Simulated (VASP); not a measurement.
# LiHPd (P4/mmm) in VASP: a series of runs

Runs on LiHPd. Level: PBEsol. Tasks: single point.

Everything below comes from runs of VASP 6.6.1. Logs are shortened: lines on timing, memory, paths and dates and some standing lists are left out, and cuts for length are marked.

### Step 1. The cell of the first run

It takes space group P4/mmm (No. 123, tetragonal). Conventional cell: a = 2.837 Å, b = 2.837 Å, c = 3.867 Å, α = 90.00°, β = 90.00°, γ = 90.00°. Around Li (site symmetry 4/mmm) lie 2 H at 1.93 Å. Around H (site symmetry 4/mmm) lie 2 Li at 1.93 Å and 4 Pd at 2.01 Å. Pd (site symmetry 4/mmm) is surrounded by 4 H at 2.01 Å.

The cell comes from a database or a generator and needn't be the stable form of this composition.

### Step 2. Single point, PBEsol (biaxial strain in the a-b plane, c and atoms relaxed: +3.0 %)

The input, INCAR:

```
PREC = Accurate
ENCUT = 520
EDIFF = 1E-6
ISMEAR = 0
SIGMA = 0.1
LREAL = F
LASPH = T
NELM = 80
ALGO = Normal
ISIF = 2
LWAVE = F
LCHARG = F
GGA = PS
NBANDS = 14
```

The input, KPOINTS:

```
regular mesh
0
Gamma
  16 16 10
```

The input, POSCAR:

```
LiHPd
1.0
    2.8366501635      0.0000000000      0.0000000000
    0.0000000000      2.8366501635      0.0000000000
    0.0000000000      0.0000000000      3.8666584735
Li H Pd
1 1 1
Direct
    0.5000000000      0.5000000000      0.5000000000
    0.5000000000      0.5000000000      0.0000000000
    0.0000000000      0.0000000000      0.0000000000
```

Potentials or basis: VASP PAW PBE potentials, release 64 (Li_sv, H, Pd).

The run is started by

```sh
$ cat potpaw_PBE.64/Li_sv/POTCAR potpaw_PBE.64/H/POTCAR potpaw_PBE.64/Pd/POTCAR > POTCAR
$ mpirun -np 1 vasp_std > vasp.out
```

OUTCAR:

```text
PREC = Accurate
   ENCUT = 520
   EDIFF = 1E-6
   ISMEAR = 0
   LREAL = F
   LASPH = T
   NELM = 80
   ISIF = 2
   GGA = PS

 ion  position               nearest neighbor table
   1  0.500  0.500  0.500-   3 2.79   3 2.79   3 2.79   3 2.79   3 2.79   3 2.79   3 2.79   3 2.79

   2  0.500  0.500  0.000-   3 2.01   3 2.01   3 2.01   3 2.01
   3  0.000  0.000  0.000-   2 2.01   2 2.01   2 2.01   2 2.01   1 2.79   1 2.79   1 2.79   1 2.79
                             1 2.79   1 2.79   1 2.79   1 2.79

  LATTYP: Found a simple tetragonal cell.
 ALAT       =     2.8366501635
 C/A-ratio  =     1.3631072746

  Lattice vectors:

 A1 = (   2.8366501635,   0.0000000000,   0.0000000000)
 A2 = (   0.0000000000,   2.8366501635,   0.0000000000)
 A3 = (   0.0000000000,   0.0000000000,   3.8666584735)

Analysis of symmetry for initial positions (statically):
=====================================================================
 Subroutine PRICEL returns:
 Original cell was already a primitive cell.

 Routine SETGRP: Setting up the symmetry group for a
 simple tetragonal supercell.

 Subroutine GETGRP returns: Found 16 space group operations
 (whereof 16 operations were pure point group operations)
 out of a pool of 16 trial point group operations.

The static configuration has the point symmetry D_4h.

Analysis of symmetry for dynamics (positions and initial velocities):
=====================================================================
 Subroutine PRICEL returns:
 Original cell was already a primitive cell.

 Routine SETGRP: Setting up the symmetry group for a
 simple tetragonal supercell.

 Subroutine GETGRP returns: Found 16 space group operations
 (whereof 16 operations were pure point group operations)
 out of a pool of 16 trial point group operations.

The dynamic configuration has the point symmetry D_4h.

 Subroutine INISYM returns: Found 16 space group operations
 (whereof 16 operations are pure point group operations),
 and found     1 'primitive' translations

----------------------------------------------------------------------------------------

                                     Primitive cell

  volume of cell :      31.1134

  direct lattice vectors                    reciprocal lattice vectors
     2.836650163  0.000000000  0.000000000     0.352528490  0.000000000  0.000000000
     0.000000000  2.836650163  0.000000000     0.000000000  0.352528490  0.000000000
     0.000000000  0.000000000  3.866658473     0.000000000  0.000000000  0.258621238

  length of vectors
     2.836650163  2.836650163  3.866658473     0.352528490  0.352528490  0.258621238

[... 97 lines left out ...]
   ISMEAR =     0;   SIGMA  =   0.10  broadening in eV -4-tet -1-fermi 0-gaus
   EFERMI_NEDOS =   21; number of points for ismear=-14 and -15
   IALGO  =     38    algorithm
   IMIX   =      4    mixing-type and parameters
     AMIX     =   0.40;   BMIX     =  1.00
     AMIX_MAG =   1.60;   BMIX_MAG =  1.00
  volume/ion in A,a.u.               =      10.37        69.99
  Fermi-wavevector in a.u.,A,eV,Ry     =   1.254493  2.370649 21.412219  1.573754
  Thomas-Fermi vector in A             =   2.388296
   LORBIT       =      0    0 simple, 1 ext, 2 COOP (PROOUT), +10 PAW based schemes
   GGA     = PS    functional components
   LHFCALC =     F    Hartree Fock is set to
   AEXX    =    0.0000 exact exchange contribution
   IVDW    =     0    specifies the selected vdW correction
   LEPSILON=     F    determine dielectric tensor
   LRPA    =     F    only Hartree local field effects (RPA)
 non-spin polarized calculation
 Gauss-broadening in eV      SIGMA  =   0.10
  energy-cutoff  :      520.00
  volume of cell :       31.11
 maximum number of plane-waves:       856
 NGX is ok and might be reduce to    24
   NGX = 11   NGY = 11   NGZ = 15

 number of electron      14.0000000 magnetization

 Free energy of the ion-electron system (eV)
  ---------------------------------------------------
  ext. energy  EPLUGINS =         0.00000000
  ---------------------------------------------------
  free energy    TOTEN  =       -12.47880420 eV

  energy without entropy =      -12.47683825  energy(sigma->0) =      -12.47782122

 E-fermi :   5.9742     XC(G=0): -10.8681

 val. band max:        5.9388201055   @ k =   0.5000   0.3125   0.0000
 cond. band min:       5.9987741321   @ k =   0.1250   0.0625   0.3000
 fundamental gap:      0.0599540267
 Fermi energy:         5.9742428886

 k-point     1 :       0.0000    0.0000    0.0000
  band No.  band energies     occupation
      1     -39.2614      2.00000
      2      -3.0715      2.00000
      3       1.2815      2.00000
      4       1.7881      2.00000
      5       3.9177      2.00000
      6       3.9177      2.00000
      7       4.2532      2.00000
      8       7.6634      0.00000
      9      11.3819      0.00000
     10      15.6193      0.00000
     11      15.6193      0.00000
     12      20.0668      0.00000
     13      20.6310      0.00000
     14      24.4591      0.00000
[... 377 lines left out ...]
      1     -39.2427      2.00000
      2       0.0096      2.00000
      3       1.5872      2.00000
      4       2.0719      2.00000
      5       2.5291      2.00000
      6       3.7768      2.00000
      7       3.8306      2.00000
      8       6.8171      0.00000
      9      12.1092      0.00000
     10      14.4046      0.00000
     11      14.4765      0.00000
     12      16.7878      0.00000
     13      19.5490      0.00000
     14      19.9039      0.00000

 [... further k-points ...]

------------------------ aborting loop because EDIFF is reached ----------------------------------------

  FORCE on cell =-STRESS in cart. coord.  units (eV):
  Direction    XX          YY          ZZ          XY          YZ          ZX
  --------------------------------------------------------------------------------------
  -------------------------------------------------------------------------------------
  Total       -1.6169641     -1.6169641     -0.0749549      0.0000000     -0.0000000      0.0000000
  in kB      -83.2652102    -83.2652102     -3.8597880      0.0000000     -0.0000000      0.0000000
  external PRESSURE =     -56.7967361 kB  Pullay stress =       0.0000000 kB

 VOLUME and BASIS-vectors are now :
 -----------------------------------------------------------------------------
  energy-cutoff  :      520.00
  volume of cell :       31.11
      direct lattice vectors                 reciprocal lattice vectors
     2.836650163  0.000000000  0.000000000     0.352528490  0.000000000  0.000000000
     0.000000000  2.836650163  0.000000000     0.000000000  0.352528490  0.000000000
     0.000000000  0.000000000  3.866658473     0.000000000  0.000000000  0.258621238

 POSITION                                       TOTAL-FORCE (eV/Angst)
 -----------------------------------------------------------------------------------
      1.41833      1.41833      1.93333         0.000000      0.000000      0.000000
      1.41833      1.41833      0.00000         0.000000      0.000000      0.000000
      0.00000      0.00000      0.00000         0.000000      0.000000      0.000000
 -----------------------------------------------------------------------------------
    total drift:                                0.000000      0.000000      0.000000

  FREE ENERGIE OF THE ION-ELECTRON SYSTEM (eV)
  ---------------------------------------------------
  free  energy   TOTEN  =       -12.4788042008 eV

  energy  without entropy=      -12.4768382479  energy(sigma->0) =      -12.47782122
```

Wall time 38 s (1 thread of Intel Xeon Platinum 8488C (Sapphire Rapids), shared host); peak memory 0.25 GiB.

Results:

| Property | Result |
| --- | --- |
| Free energy | -12.4788 eV |
| Band gap on the k mesh | none (metal or under the smearing width) |

Levels at points of the mesh, in eV from the Fermi level:
| k point | band 4 | band 5 | band 6 | band 7 | band 8 | band 9 | band 10 | band 11 |
| --- | --- | --- | --- | --- | --- | --- | --- | --- |
| (0.00, 0.00, 0.00) | -4.19 | -2.06 | -2.06 | -1.72 | 1.69 | 5.41 | 9.65 | 9.65 |
| (0.50, 0.00, 0.00) | -3.99 | -3.57 | -2.99 | -1.89 | 0.80 | 6.42 | 7.89 | 8.51 |
| (0.50, 0.50, 0.00) | -3.34 | -2.67 | -0.75 | 1.33 | 1.33 | 4.15 | 5.84 | 7.78 |
| (0.00, 0.00, 0.50) | -2.31 | -2.30 | -2.21 | -2.21 | -1.72 | 9.89 | 12.82 | 12.82 |
| (0.50, 0.00, 0.50) | -4.34 | -2.95 | -1.98 | -1.96 | -0.08 | 2.92 | 6.63 | 11.26 |
| (0.50, 0.50, 0.50) | -3.92 | -1.87 | -0.75 | 3.92 | 4.04 | 4.04 | 5.68 | 6.33 |

Caveat: the cutoff is under 1.25 times the usual one of these potentials, so pressure, stress and relaxed cells hold a basis-set (Pulay) error; the PAW data sets were made with another functional, which shifts forces and pressure a little.

### Step 3. Single point, PBEsol (the same crystal in its conventional cell)

The input, INCAR:

```
SYSTEM = LiHPd
PREC = Accurate
ENCUT = 520
EDIFF = 1E-7
ISMEAR = 0
SIGMA = 0.1
LREAL = .False.
LASPH = .True.
NELM = 80
ALGO = Normal
ISIF = 2
LWAVE = .False.
LCHARG = .True.
GGA = PS
LELF = .True.
LVHAR = .True.
NBANDS = 14
```

The input, KPOINTS:

```
Automatic mesh
0
Gamma
  16 16 10
  0 0 0
```

The input, POSCAR:

```
LiHPd
1.0
    2.7540292841      0.0000000000      0.0000000000
    0.0000000000      2.7540292841      0.0000000000
    0.0000000000      0.0000000000      3.9375340500
Li H Pd
1 1 1
Direct
    0.5000000000      0.5000000000      0.5000000000
    0.5000000000      0.5000000000      0.0000000000
    0.0000000000      0.0000000000      0.0000000000
```

Potentials or basis: VASP PAW PBE potentials, release 64 (Li_sv, H, Pd).

The run is started by

```sh
$ cat potpaw_PBE.64/Li_sv/POTCAR potpaw_PBE.64/H/POTCAR potpaw_PBE.64/Pd/POTCAR > POTCAR
$ mpirun -np 1 vasp_std > vasp.out
```

It took 46 s on 1 thread of Intel Xeon 6975P-C, shared host; peak memory 0.23 GiB.

The run converged. Its results:

```yaml
Free_energy: -12.5265 eV
Band_gap_on_the_k_mesh: none (metal or under the smearing width)
```

Levels at points of the mesh, in eV from the Fermi level:
```tsv
k point	band 4	band 5	band 6	band 7	band 8	band 9	band 10	band 11
(0.00, 0.00, 0.00)	-4.43	-2.07	-2.07	-1.65	1.14	5.45	10.40	10.40
(0.50, 0.00, 0.00)	-4.34	-3.71	-3.10	-1.87	1.08	6.50	7.58	8.58
(0.50, 0.50, 0.00)	-3.59	-2.68	-0.54	1.58	1.58	4.85	6.44	7.73
(0.00, 0.00, 0.50)	-2.63	-2.53	-2.20	-2.20	-1.65	10.30	12.65	13.52
(0.50, 0.00, 0.50)	-4.61	-3.07	-2.10	-1.95	-0.19	3.25	6.80	11.07
(0.50, 0.50, 0.50)	-4.10	-1.96	-0.54	4.27	4.27	4.62	5.92	6.37
```

Caveat: the cutoff is under 1.25 times the usual one of these potentials, so pressure, stress and relaxed cells hold a basis-set (Pulay) error; the PAW data sets were made with another functional, which shifts forces and pressure a little.

### Step 4. Single point, PBEsol (shear of c along a, cell held, atoms relaxed: +1.0 %)

The input, INCAR:

```
SYSTEM = LiHPd
PREC = Accurate ; ENCUT = 520
EDIFF = 1E-6 ; ISMEAR = 0
SIGMA = 0.1 ; LREAL = .False.
LASPH = .True. ; NELM = 100
ALGO = Normal ; ISIF = 2
LWAVE = .False. ; LCHARG = .True.
GGA = PS ; LELF = .True.
LVHAR = .True. ; NBANDS = 14
```

KPOINTS is that of step 3.

POSCAR, as its differences from that of step 3:

```diff
@@ -4,3 +4,3 @@
     0.0000000000      2.7540292841      0.0000000000
-    0.0000000000      0.0000000000      3.9375340500
+    0.0393753405      0.0000000000      3.9375340500
 Li H Pd
```

The run is started by

```sh
$ cat potpaw_PBE.64/Li_sv/POTCAR potpaw_PBE.64/H/POTCAR potpaw_PBE.64/Pd/POTCAR > POTCAR
$ mpirun -np 1 vasp_std > vasp.out
```

Run time: 2 min. Hardware: 1 thread of Intel Xeon 6975P-C, shared host; peak memory 0.42 GiB.

The run converged. Its results:

```yaml
Free_energy: -12.5262 eV
Band_gap_on_the_k_mesh: none (metal or under the smearing width)
```

Levels at points of the mesh, in eV from the Fermi level:
```tsv
k point	band 4	band 5	band 6	band 7	band 8	band 9	band 10	band 11
(0.00, 0.00, 0.00)	-4.43	-2.07	-2.07	-1.65	1.14	5.45	10.40	10.41
(0.50, 0.00, 0.00)	-4.35	-3.71	-3.10	-1.87	1.09	6.49	7.59	8.57
(0.00, 0.50, 0.00)	-4.35	-3.71	-3.10	-1.87	1.08	6.50	7.58	8.58
(0.50, 0.50, 0.00)	-3.59	-2.68	-0.54	1.58	1.58	4.85	6.44	7.73
(0.00, 0.00, 0.50)	-2.63	-2.53	-2.20	-2.20	-1.65	10.30	12.64	13.50
(0.50, 0.00, 0.50)	-4.61	-3.07	-2.10	-1.95	-0.19	3.25	6.80	11.07
(0.00, 0.50, 0.50)	-4.61	-3.07	-2.10	-1.95	-0.19	3.25	6.80	11.07
(0.50, 0.50, 0.50)	-4.10	-1.96	-0.54	4.27	4.27	4.62	5.92	6.37
```

Caveat: the cutoff is under 1.25 times the usual one of these potentials, so pressure, stress and relaxed cells hold a basis-set (Pulay) error; the PAW data sets were made with another functional, which shifts forces and pressure a little.

### Step 5. Single point, PBEsol (shear of c along a, cell held, atoms relaxed: +2.0 %)

The input, INCAR:

```
PREC = Accurate ; ENCUT = 520
EDIFF = 1E-6 ; ISMEAR = 0
SIGMA = 0.1 ; LREAL = False
LASPH = True ; NELM = 100
ALGO = Normal ; ISIF = 2
LWAVE = False ; LCHARG = False
GGA = PS ; NBANDS = 14
```

The input, KPOINTS:

```
regular mesh
0
Gamma
  16 16 10
```

POSCAR, as its differences from that of step 4:

```diff
@@ -4,3 +4,3 @@
     0.0000000000      2.7540292841      0.0000000000
-    0.0393753405      0.0000000000      3.9375340500
+    0.0787506810      0.0000000000      3.9375340500
 Li H Pd
```

Potentials or basis: VASP PAW PBE potentials, release 64 (Li_sv, H, Pd).

The run is started by

```sh
$ cat potpaw_PBE.64/Li_sv/POTCAR potpaw_PBE.64/H/POTCAR potpaw_PBE.64/Pd/POTCAR > POTCAR
$ mpirun -np 1 vasp_std > vasp.out
```

OUTCAR:

```text
PREC = Accurate
   ENCUT = 520
   EDIFF = 1E-6
   ISMEAR = 0
   LREAL = False
   LASPH = True
   NELM = 100
   ISIF = 2
   GGA = PS

 ion  position               nearest neighbor table
   1  0.500  0.500  0.500-   3 2.75   3 2.75   3 2.75   3 2.75   3 2.79   3 2.79   3 2.79   3 2.79

   2  0.500  0.500  0.000-   3 1.95   3 1.95   3 1.95   3 1.95
   3  0.000  0.000  0.000-   2 1.95   2 1.95   2 1.95   2 1.95   1 2.75   1 2.75   1 2.75   1 2.75
                             1 2.79   1 2.79   1 2.79   1 2.79

  LATTYP: Found a simple monoclinic cell.
 ALAT       =     2.7540292841
[... 607 lines left out ...]
  Direction    XX          YY          ZZ          XY          YZ          ZX
  --------------------------------------------------------------------------------------
  -------------------------------------------------------------------------------------
  Total       -0.0128563     -0.0079351     -0.0311537      0.0000000      0.0000000     -0.1116448
  in kB       -0.6897091     -0.4256956     -1.6713142      0.0000000      0.0000000     -5.9894613
  external PRESSURE =      -0.9289063 kB  Pullay stress =       0.0000000 kB

 VOLUME and BASIS-vectors are now :
 -----------------------------------------------------------------------------
  energy-cutoff  :      520.00
  volume of cell :       29.86
      direct lattice vectors                 reciprocal lattice vectors
     2.754029284  0.000000000  0.000000000     0.363104345  0.000000000 -0.007262087
     0.000000000  2.754029284  0.000000000     0.000000000  0.363104345  0.000000000
     0.078750681  0.000000000  3.937534050     0.000000000  0.000000000  0.253966058

 POSITION                                       TOTAL-FORCE (eV/Angst)
 -----------------------------------------------------------------------------------
      1.41639      1.37701      1.96877         0.000000      0.000000      0.000000
      1.37701      1.37701      0.00000         0.000000      0.000000      0.000000
      0.00000      0.00000      0.00000        -0.000000      0.000000      0.000000
 -----------------------------------------------------------------------------------
    total drift:                                0.000000      0.000000     -0.000000

  FREE ENERGIE OF THE ION-ELECTRON SYSTEM (eV)
  ---------------------------------------------------
  free  energy   TOTEN  =       -12.5254152224 eV

  energy  without entropy=      -12.5234381554  energy(sigma->0) =      -12.52442669
```

Wall time 1.9 min (1 thread of Intel Xeon 6975P-C, shared host); peak memory 0.42 GiB.

What came out:

* Free energy: -12.5254 eV
* Band gap on the k mesh: none (metal or under the smearing width)

Caveat: the cutoff is under 1.25 times the usual one of these potentials, so pressure, stress and relaxed cells hold a basis-set (Pulay) error; the PAW data sets were made with another functional, which shifts forces and pressure a little.

### Step 6. Single point, PBEsol (shear of c along a, cell held, atoms relaxed: +3.0 %)

The input, INCAR:

```
PREC = Accurate
ENCUT = 520
EDIFF = 1E-7
ISMEAR = 0
SIGMA = 0.1
LREAL = False
LASPH = True
NELM = 80
ALGO = Normal
ISIF = 2
LWAVE = False
LCHARG = False
GGA = PS
NBANDS = 14
```

The input, KPOINTS:

```
Automatic mesh
0
Gamma
  16 16 10
```

POSCAR, as its differences from that of step 5:

```diff
@@ -4,3 +4,3 @@
     0.0000000000      2.7540292841      0.0000000000
-    0.0787506810      0.0000000000      3.9375340500
+    0.1181260215      0.0000000000      3.9375340500
 Li H Pd
```

Potentials or basis: VASP PAW PBE potentials, release 64 (Li_sv, H, Pd).

The run is started by

```sh
$ cat potpaw_PBE.64/Li_sv/POTCAR potpaw_PBE.64/H/POTCAR potpaw_PBE.64/Pd/POTCAR > POTCAR
$ mpirun -np 1 vasp_std > vasp.out
```

Run time: 1.8 min. Hardware: 1 thread of Intel Xeon 6975P-C, shared host; peak memory 0.42 GiB.

It converged, with:

| Quantity | Value |
| --- | --- |
| Free energy | -12.5240 eV |
| Band gap on the k mesh | none (metal or under the smearing width) |

Levels at points of the mesh, in eV from the Fermi level:
```csv
k point,band 4,band 5,band 6,band 7,band 8,band 9,band 10,band 11
"(0.00, 0.00, 0.00)",-4.43,-2.08,-2.08,-1.65,1.14,5.45,10.40,10.42
"(0.50, 0.00, 0.00)",-4.35,-3.70,-3.10,-1.88,1.09,6.44,7.65,8.52
"(0.00, 0.50, 0.00)",-4.35,-3.71,-3.10,-1.88,1.08,6.50,7.58,8.58
"(0.50, 0.50, 0.00)",-3.59,-2.68,-0.54,1.58,1.58,4.85,6.45,7.69
"(0.00, 0.00, 0.50)",-2.63,-2.53,-2.20,-2.20,-1.65,10.29,12.63,13.41
"(0.50, 0.00, 0.50)",-4.61,-3.07,-2.10,-1.95,-0.18,3.25,6.82,11.05
"(0.00, 0.50, 0.50)",-4.61,-3.08,-2.10,-1.94,-0.19,3.25,6.80,11.05
"(0.50, 0.50, 0.50)",-4.10,-1.96,-0.54,4.25,4.27,4.61,5.94,6.35
```

Caveat: the cutoff is under 1.25 times the usual one of these potentials, so pressure, stress and relaxed cells hold a basis-set (Pulay) error; the PAW data sets were made with another functional, which shifts forces and pressure a little.

### Step 7. The runs side by side

```tsv
cell	gap on the mesh (eV)
biaxial strain in the a-b plane, c and atoms relaxed: +3.0 %	none
the same crystal in its conventional cell	none
shear of c along a, cell held, atoms relaxed: +1.0 %	none
shear of c along a, cell held, atoms relaxed: +2.0 %	none
shear of c along a, cell held, atoms relaxed: +3.0 %	none
```

Alike in all rows: task single point; level PBEsol; potentials or basis VASP PAW PBE potentials, release 64 (Li_sv, H, Pd); no spin polarisation; k mesh 16 × 16 × 10; cutoff (eV) 520; smearing gaussian 0.1 eV.

Caveats: the cutoff is under 1.25 times the usual one of these potentials, so pressure, stress and relaxed cells hold a basis-set (Pulay) error; the PAW data sets were made with another functional, which shifts forces and pressure a little.

Total energies depend on the potentials used, so only differences within one code and one set of settings carry meaning.
